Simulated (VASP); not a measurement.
# In2Ag (I4/mcm) in VASP: a series of runs, part 2 of 2

VASP 6.6.1.

**3. Relaxation of shape and atoms at fixed volume, PBEsol (21.12 Å³/atom)**

This run uses another cell than the first one, of 21.12 Å³/atom.

INCAR

```
PREC = Accurate
ENCUT = 600
EDIFF = 1E-6
ISMEAR = 0
SIGMA = 0.1
LREAL = False
LASPH = True
NELM = 80
ALGO = Fast
ISIF = 4
LWAVE = False
LCHARG = False
GGA = PS
IBRION = 2
NSW = 50
EDIFFG = -0.01
```

KPOINTS

```
Automatic mesh
0
Gamma
  8 8 8
```

POSCAR

```
In2Ag
1.0
   -3.3609516610      3.3609516610      2.8046487078
    3.3609516610     -3.3609516610      2.8046487078
    3.3609516610      3.3609516610     -2.8046487078
In Ag
4 2
Direct
    0.1552403910      0.6552403910      0.8104807820
    0.6552403910      0.8447596090      0.5000000000
    0.8447596090      0.3447596090      0.1895192180
    0.3447596090      0.1552403910      0.5000000000
    0.7500000000      0.7500000000      0.0000000000
    0.2500000000      0.2500000000      0.0000000000
```

Potentials or basis: VASP PAW PBE potentials, release 64 (In_d, Ag).

Started as:

```sh
cat potpaw_PBE.64/In_d/POTCAR potpaw_PBE.64/Ag/POTCAR > POTCAR
mpirun -np 1 vasp_std > vasp.out
```

OUTCAR:

```text
PREC = Accurate
   ENCUT = 600
   EDIFF = 1E-6
   ISMEAR = 0
   LREAL = False
   LASPH = True
   NELM = 80
   ISIF = 4
   GGA = PS
   IBRION = 2
   NSW = 50
   EDIFFG = -0.01

 ion  position               nearest neighbor table
   1  0.155  0.655  0.810-   5 2.90   6 2.90   5 2.90   6 2.90   3 2.95   3 3.33   3 3.33   4 3.50
                             2 3.50   2 3.50   4 3.50   4 3.59   2 3.59   2 3.59   4 3.59
   2  0.655  0.845  0.500-   6 2.90   5 2.90   5 2.90   6 2.90   4 2.95   4 3.33   4 3.33   3 3.50
                             1 3.50   1 3.50   3 3.50   1 3.59   3 3.59   1 3.59   3 3.59
   3  0.845  0.345  0.190-   5 2.90   6 2.90   5 2.90   6 2.90   1 2.95   1 3.33   1 3.33   2 3.50
                             4 3.50   4 3.50   2 3.50   4 3.59   2 3.59   4 3.59   2 3.59
   4  0.345  0.155  0.500-   5 2.90   6 2.90   6 2.90   5 2.90   2 2.95   2 3.33   2 3.33   1 3.50
                             1 3.50   3 3.50   3 3.50   1 3.59   3 3.59   3 3.59   1 3.59
   5  0.750  0.750  0.000-   6 2.80   6 2.80   1 2.90   2 2.90   3 2.90   4 2.90   2 2.90   4 2.90
                             1 2.90   3 2.90
   6  0.250  0.250  0.000-   5 2.80   5 2.80   1 2.90   3 2.90   4 2.90   3 2.90   4 2.90   1 2.90
                             2 2.90   2 2.90

  LATTYP: Found a body centered tetragonal cell.
 ALAT       =     6.7219033220
 C/A-ratio  =     0.8344805254

  Lattice vectors:

[... 194 lines left out ...]

  FORCE on cell =-STRESS in cart. coord.  units (eV):
  Direction    XX          YY          ZZ          XY          YZ          ZX
  --------------------------------------------------------------------------------------
  -------------------------------------------------------------------------------------
  Total        1.8465337      1.8465337      1.7382023      0.0000000      0.0000000      0.0000000
  in kB       23.3455884     23.3455884     21.9759623      0.0000000      0.0000000      0.0000000
  external PRESSURE =      22.8890464 kB  Pullay stress =       0.0000000 kB
[... 67 lines left out ...]
--------------------------------------- Ionic step        3  -------------------------------------------

 number of electron      73.9999998 magnetization

 Free energy of the ion-electron system (eV)
  ---------------------------------------------------
  ext. energy  EPLUGINS =         0.00000000
  ---------------------------------------------------
  free energy    TOTEN  =       -18.83543745 eV

  energy without entropy =      -18.81996724  energy(sigma->0) =      -18.82770235

 E-fermi :   8.7368     XC(G=0): -11.3690

 val. band max:        8.7190671719   @ k =  -0.1250  -0.2500   0.1250
 cond. band min:       8.7476575316   @ k =  -0.3750   0.1250   0.0000
 fundamental gap:      0.0285903596
 Fermi energy:         8.7367703437

 k-point     1 :       0.0000    0.0000    0.0000
  band No.  band energies     occupation
      1      -5.9458      2.00000
      2      -5.9283      2.00000
      3      -5.8928      2.00000
      4      -5.8864      2.00000
      5      -5.8864      2.00000
      6      -5.8538      2.00000
[... 1117 lines left out ...]
     43      13.4085      0.00000
     44      13.4085      0.00000

 [... further k-points ...]
[... 5 lines left out ...]
  --------------------------------------------------------------------------------------
  -------------------------------------------------------------------------------------
  Total        1.7628361      1.7628361      1.7670498      0.0000000      0.0000000      0.0000000
  in kB       22.2874062     22.2874062     22.3406794      0.0000000      0.0000000      0.0000000
  external PRESSURE =      22.3051640 kB  Pullay stress =       0.0000000 kB
[... 21 lines left out ...]
  FREE ENERGIE OF THE ION-ELECTRON SYSTEM (eV)
  ---------------------------------------------------
  free  energy   TOTEN  =       -18.8354374495 eV

  energy  without entropy=      -18.8199672423  energy(sigma->0) =      -18.82770235

 reached required accuracy - stopping structural energy minimisation
```

OSZICAR:

```text
N       E                     dE             d eps       ncg     rms          rms(c)
DAV:   1     0.838966977502E+03    0.83897E+03   -0.38331E+04  5192   0.258E+03
DAV:   2     0.895759426598E+02   -0.74939E+03   -0.73109E+03  5208   0.617E+02
DAV:   3    -0.150619412869E+02   -0.10464E+03   -0.10203E+03  5392   0.230E+02
[... 31 lines left out ...]
RMM:   3    -0.188354061995E+02    0.50713E-03   -0.34249E-03  6268   0.351E-01    0.678E-02
RMM:   4    -0.188354326497E+02   -0.26450E-04   -0.37446E-04  6700   0.139E-01    0.652E-02
RMM:   5    -0.188354380539E+02   -0.54042E-05   -0.67491E-05  6262   0.532E-02    0.322E-02
RMM:   6    -0.188354376075E+02    0.44642E-06   -0.21988E-05  6211   0.279E-02    0.330E-03
RMM:   7    -0.188354374495E+02    0.15800E-06   -0.28547E-06  3344   0.149E-02
   3 F= -.18835437E+02 E0= -.18827702E+02  d E =-.210722E-03
```

Run time: 16 min. Hardware: 1 thread of AMD EPYC 9R45 (Zen 5), shared host; peak memory 0.51 GiB.

Results:

```yaml
Free_energy: -18.8354 eV
Energy_gained_by_relaxing: 0.0 meV/atom
Ionic_steps: 3
Pressure_after_relaxing: 2.2 GPa
Band_gap_on_the_k_mesh: zero (bands 37 and 38 overlap by 3.05 eV)
```

The path:
```
step  energy change (eV)  largest force (eV/Å)  pressure (GPa)  volume (Å³)
   1              0.0000                0.0147            2.29       126.73
   2             -0.0001                0.0077            2.22       126.73
   3             -0.0002                0.0009            2.23       126.73
```

Final structure:
```
In Ag
1.0
    -3.36486    3.36486    2.79814
     3.36486   -3.36486    2.79814
     3.36486    3.36486   -2.79814
In Ag
4 2
Direct
  0.15494 0.65494 0.80988
  0.65494 0.84506 0.50000
  0.84506 0.34506 0.19012
  0.34506 0.15494 0.50000
  0.75000 0.75000 0.00000
  0.25000 0.25000 0.00000
```

Levels at points of the mesh, in eV from the Fermi level:
```tsv
k point	band 34	band 35	band 36	band 37	band 38	band 39	band 40	band 41
(0.00, 0.00, 0.00)	-2.21	-1.39	-1.02	-0.66	-0.66	-0.45	0.28	0.28
(0.50, 0.00, 0.00)	-3.20	-2.85	-2.85	0.45	0.45	3.04	3.04	3.87
(0.50, 0.50, 0.00)	-2.37	-2.28	-0.87	-0.83	-0.44	0.72	1.22	3.89
(0.50, 0.50, 0.50)	-4.58	-4.16	-2.25	1.95	2.38	3.47	3.47	3.72
```

Caveat: the PAW data sets were made with another functional, which shifts forces and pressure a little; spin-orbit coupling is left out, which moves the levels of the heavy elements.

**4. Single point, PBEsol**

This run uses another cell than the first one, of 22.03 Å³/atom.

INCAR

```
ALGO = Normal ; EDIFF = 1E-6
ENCUT = 500 ; GGA = PS
GGA_COMPAT = False ; ISIF = 2
ISMEAR = 0 ; LASPH = True
LCHARG = False ; LREAL = False
LWAVE = False ; NBANDS = 46
NELM = 120 ; PREC = Accurate
SIGMA = 0.1
```

KPOINTS

```
k-points
0
Gamma
  4 4 4
```

POSCAR

```
In2Ag
1.0
   -3.4345000000      3.4345000000      2.8020000000
    3.4345000000     -3.4345000000      2.8020000000
    3.4345000000      3.4345000000     -2.8020000000
In Ag
4 2
Direct
    0.1580000000      0.6580000000      0.8160000000
    0.6580000000      0.8420000000      0.5000000000
    0.8420000000      0.3420000000      0.1840000000
    0.3420000000      0.1580000000      0.5000000000
    0.7500000000      0.7500000000      0.0000000000
    0.2500000000      0.2500000000      0.0000000000
```

Potentials or basis: VASP PAW PBE potentials, release 64 (In_d, Ag).

Started as:

```sh
cat potpaw_PBE.64/In_d/POTCAR potpaw_PBE.64/Ag/POTCAR > POTCAR
mpirun -np 1 vasp_std > vasp.out
```

OUTCAR:

```text
EDIFF = 1E-6
   ENCUT = 500
   GGA = PS
   ISIF = 2
   ISMEAR = 0
   LASPH = True
   LREAL = False
   NELM = 120
   PREC = Accurate

 ion  position               nearest neighbor table
   1  0.158  0.658  0.816-   5 2.94   6 2.94   5 2.94   6 2.94   3 3.07   3 3.32   3 3.32   4 3.54
                             2 3.54   2 3.54   4 3.54   4 3.66   2 3.66   2 3.66   4 3.66
   2  0.658  0.842  0.500-   6 2.94   5 2.94   5 2.94   6 2.94   4 3.07   4 3.32   4 3.32   3 3.54
                             1 3.54   1 3.54   3 3.54   1 3.66   3 3.66   1 3.66   3 3.66
   3  0.842  0.342  0.184-   5 2.94   6 2.94   5 2.94   6 2.94   1 3.07   1 3.32   1 3.32   2 3.54
                             4 3.54   4 3.54   2 3.54   2 3.66   4 3.66   4 3.66   2 3.66
   4  0.342  0.158  0.500-   5 2.94   6 2.94   6 2.94   5 2.94   2 3.07   2 3.32   2 3.32   3 3.54
                             1 3.54   1 3.54   3 3.54   1 3.66   3 3.66   3 3.66   1 3.66
   5  0.750  0.750  0.000-   6 2.80   6 2.80   1 2.94   2 2.94   3 2.94   4 2.94   2 2.94   4 2.94
                             1 2.94   3 2.94
   6  0.250  0.250  0.000-   5 2.80   5 2.80   1 2.94   3 2.94   4 2.94   3 2.94   4 2.94   1 2.94
                             2 2.94   2 2.94

  LATTYP: Found a body centered tetragonal cell.
 ALAT       =     6.8690000000
 C/A-ratio  =     0.8158392779

[... 185 lines left out ...]

 k-point     1 :       0.0000    0.0000    0.0000
  band No.  band energies     occupation
      1      -6.4268      2.00000
      2      -6.3766      2.00000
      3      -6.3572      2.00000
      4      -6.3572      2.00000
      5      -6.3377      2.00000
      6      -6.3175      2.00000
[... 626 lines left out ...]
     45      14.5556      0.00000
     46      14.5556      0.00000

------------------------ aborting loop because EDIFF is reached ----------------------------------------

  FORCE on cell =-STRESS in cart. coord.  units (eV):
  Direction    XX          YY          ZZ          XY          YZ          ZX
  --------------------------------------------------------------------------------------
  -------------------------------------------------------------------------------------
  Total       -1.0534547     -1.0534547      1.1865054      0.0000000     -0.0000000     -0.0000000
  in kB      -12.7664833    -12.7664833     14.3788827      0.0000000     -0.0000000     -0.0000000
  external PRESSURE =      -3.7180280 kB  Pullay stress =       0.0000000 kB

 VOLUME and BASIS-vectors are now :
 -----------------------------------------------------------------------------
  energy-cutoff  :      500.00
  volume of cell :      132.21
      direct lattice vectors                 reciprocal lattice vectors
    -3.434500000  3.434500000  2.802000000     0.000000000  0.145581598  0.178443969
     3.434500000 -3.434500000  2.802000000     0.145581598  0.000000000  0.178443969
     3.434500000  3.434500000 -2.802000000     0.145581598  0.145581598  0.000000000

 POSITION                                       TOTAL-FORCE (eV/Angst)
 -----------------------------------------------------------------------------------
      4.51980      1.08530      0.00000        -0.066133     -0.066133     -0.000000
      2.34920      1.08530      2.80200         0.066133     -0.066133      0.000000
     -1.08530      2.34920      2.80200         0.066133      0.066133     -0.000000
      1.08530      2.34920      0.00000        -0.066133      0.066133      0.000000
      0.00000      0.00000      4.20300         0.000000     -0.000000      0.000000
      0.00000      0.00000      1.40100         0.000000     -0.000000      0.000000
 -----------------------------------------------------------------------------------
    total drift:                                0.000000     -0.000000      0.000000

  FREE ENERGIE OF THE ION-ELECTRON SYSTEM (eV)
  ---------------------------------------------------
  free  energy   TOTEN  =       -18.5990737095 eV

  energy  without entropy=      -18.5683995075  energy(sigma->0) =      -18.58373661
```

OSZICAR:

```text
N       E                     dE             d eps       ncg     rms          rms(c)
DAV:   1     0.790890457349E+03    0.79089E+03   -0.34352E+04  1196   0.217E+03
DAV:   2     0.802821507716E+02   -0.71061E+03   -0.68936E+03  1196   0.550E+02
DAV:   3    -0.156934477415E+02   -0.95976E+02   -0.93354E+02  1276   0.209E+02
DAV:   4    -0.198539040834E+02   -0.41605E+01   -0.41393E+01  1440   0.466E+01
DAV:   5    -0.199873807264E+02   -0.13348E+00   -0.13345E+00  1718   0.740E+00    0.102E+01
DAV:   6    -0.187347489626E+02    0.12526E+01   -0.70381E+00  1306   0.181E+01    0.691E+00
DAV:   7    -0.186315218071E+02    0.10323E+00   -0.52449E-01  1444   0.613E+00    0.353E+00
DAV:   8    -0.186040841976E+02    0.27438E-01   -0.12337E-01  1592   0.301E+00    0.530E-01
DAV:   9    -0.185992847981E+02    0.47994E-02   -0.27909E-02  1524   0.152E+00    0.391E-01
DAV:  10    -0.185991433525E+02    0.14145E-03   -0.24433E-03  1538   0.422E-01    0.173E-01
DAV:  11    -0.185990684745E+02    0.74878E-04   -0.38094E-04  1444   0.156E-01    0.165E-02
DAV:  12    -0.185990735459E+02   -0.50714E-05   -0.54595E-05  1562   0.438E-02    0.132E-02
DAV:  13    -0.185990737095E+02   -0.16363E-06   -0.22320E-06  1022   0.752E-03
   1 F= -.18599074E+02 E0= -.18583737E+02  d E =-.306742E-01
```

It took 1.7 min on 1 thread of Intel Xeon 8481C, shared host; peak memory 0.28 GiB.

Results:

| Item | Value |
| --- | --- |
| Free energy | -18.5991 eV |
| Pressure | -0.4 GPa |
| Largest force | 0.094 eV/Å |
| Band gap on the k mesh | zero (bands 37 and 38 overlap by 2.48 eV) |

Forces on the atoms (eV/Å):
```
In  -0.066 -0.066  0.000
In   0.066 -0.066  0.000
In   0.066  0.066  0.000
In  -0.066  0.066  0.000
Ag   0.000  0.000  0.000
Ag   0.000  0.000  0.000
```

Caveat: the k points lie up to 0.36 Å⁻¹ apart, too coarse for converged energies and pressures of a metal; the PAW data sets were made with another functional, which shifts forces and pressure a little; spin-orbit coupling is left out, which moves the levels of the heavy elements.

**5. Relaxation of cell and atoms, PBEsol, target pressure 25 GPa, at which the enthalpy is minimised**

This run uses another cell than the first one, of 17.73 Å³/atom.

INCAR

```
PREC = Accurate
ENCUT = 600
EDIFF = 1E-6
ISMEAR = 0
SIGMA = 0.1
LREAL = F
LASPH = T
NELM = 100
ALGO = Fast
ISIF = 3
LWAVE = F
LCHARG = F
GGA = PS
IBRION = 2
NSW = 70
EDIFFG = -0.008
PSTRESS = 250.0
```

KPOINTS

```
regular mesh
0
Gamma
  10 10 10
```

POSCAR

```
In2Ag
1.0
   -3.1802137624      3.1802137624      2.6290145029
    3.1802137624     -3.1802137624      2.6290145029
    3.1802137624      3.1802137624     -2.6290145029
In Ag
4 2
Direct
    0.1541083944      0.6541083944      0.8082167888
    0.6541083944      0.8458916056      0.5000000000
    0.8458916056      0.3458916056      0.1917832112
    0.3458916056      0.1541083944      0.5000000000
    0.7500000000      0.7500000000      0.0000000000
    0.2500000000      0.2500000000      0.0000000000
```

Started as:

```sh
cat potpaw_PBE.64/In_d/POTCAR potpaw_PBE.64/Ag/POTCAR > POTCAR
mpirun -np 1 vasp_std > vasp.out
```

Run time: 68 min. Hardware: 1 thread of Oxide Virtual Turin-like, shared host; peak memory 0.57 GiB.

The run converged. Its results:

| Property | Result |
| --- | --- |
| Free energy | -17.3768 eV |
| Relaxed volume | 17.64 Å³/atom |
| Relaxed cell | a = 5.207 Å, b = 5.207 Å, c = 5.207 Å, α = 104.46°, β = 104.46°, γ = 120.04° |
| Space group after relaxing (to 0.1 Å) | I4/mcm (No. 140) |
| Energy change on relaxing (the run minimises the enthalpy) | +11.6 meV/atom |
| Ionic steps | 11 |
| Pressure after relaxing | 25.0 GPa |
| Band gap on the k mesh | zero (bands 37 and 38 overlap by 4.03 eV) |

Stress tensor (GPa, compression positive):
```
25.05  0.00  0.00
 0.00 25.05  0.00
 0.00  0.00 24.96
```

Step by step:
| step | energy change (eV) | largest force (eV/Å) | pressure (GPa) | volume (Å³) |
| --- | --- | --- | --- | --- |
| 1 | 0.0000 | 0.0326 | 24.10 | 106.36 |
| 2 | 0.2364 | 0.0596 | 26.94 | 104.83 |
| 3 | 0.1309 | 0.0507 | 25.67 | 105.48 |
| 4 | 0.0545 | 0.0331 | 24.79 | 105.95 |
| 5 | 0.0745 | 0.0399 | 25.11 | 105.82 |
| 6 | 0.0733 | 0.0355 | 25.07 | 105.83 |
| 7 | 0.0580 | 0.0117 | 24.88 | 105.93 |
| 8 | 0.0570 | 0.0128 | 24.86 | 105.93 |
| 9 | 0.0764 | 0.0074 | 25.13 | 105.81 |
| 10 | 0.0684 | 0.0046 | 24.95 | 105.86 |
| 11 | 0.0699 | 0.0003 | 25.02 | 105.85 |

Final structure:
```
In Ag
1.0
    -3.18916    3.18916    2.60186
     3.18916   -3.18916    2.60186
     3.18916    3.18916   -2.60186
In Ag
4 2
Cartesian
  4.1682 0.9790 0.0000
  2.2101 0.9790 2.6019
  -0.9790 2.2101 2.6019
  0.9790 2.2101 0.0000
  0.0000 0.0000 3.9028
  0.0000 0.0000 1.3009
```

Levels at points of the mesh, in eV from the Fermi level:
```tsv
k point	band 34	band 35	band 36	band 37	band 38	band 39	band 40	band 41
(0.00, 0.00, 0.00)	-1.94	-1.80	-1.37	-1.00	-1.00	-0.61	0.57	0.87
(0.50, 0.00, 0.00)	-3.60	-3.22	-3.22	0.43	0.43	3.78	3.78	4.38
(0.50, 0.50, 0.00)	-2.96	-2.13	-1.40	-1.39	-0.25	0.93	1.81	4.64
(0.50, 0.50, 0.50)	-5.09	-4.70	-2.38	2.47	2.70	3.65	3.65	4.19
```

Caveat: the cell is relaxed towards a set pressure, so the run minimises the enthalpy, not the energy; the PAW data sets were made with another functional, which shifts forces and pressure a little; spin-orbit coupling is left out, which moves the levels of the heavy elements.

**6. Overview**

```csv
task,cell,k mesh,cutoff (eV),gap on the mesh (eV),pressure (GPa),largest force (eV/Å)
relaxation of shape and atoms at fixed volume,"relaxed from a = 5.630 Å, angles 105.0, 105.0, 118.9°, 6 atoms, atomic positions A",8 × 8 × 8,600,none,-1.8,0.01
relaxation of shape and atoms at fixed volume,"relaxed from a = 5.519 Å, angles 105.0, 105.0, 118.9°, 6 atoms, atomic positions A",8 × 8 × 8,600,none,2.2,-
single point,"a = 5.607 Å, angles 104.5, 104.5, 120.0°, 6 atoms, atomic positions B",4 × 4 × 4,500,none,-0.4,0.09
relaxation of cell and atoms,"relaxed to 25 GPa from a = 5.210 Å, angles 104.8, 104.8, 119.4°, 6 atoms, atomic positions C",10 × 10 × 10,600,none,25.0,-
```

Alike in all rows: level PBEsol; potentials or basis VASP PAW PBE potentials, release 64 (In_d, Ag); no spin polarisation; smearing gaussian 0.1 eV.

Caveats: some runs use coarse meshes; the PAW data sets were made with another functional, which shifts forces and pressure a little; spin-orbit coupling is left out, which moves the levels of the heavy elements; the cell is relaxed towards a set pressure, so the run minimises the enthalpy, not the energy (at least some runs).

Total energies depend on the potentials used, so only differences within one code and one set of settings carry meaning.

The gap in the log of VASP goes by the Fermi energy; the results here count the filled bands.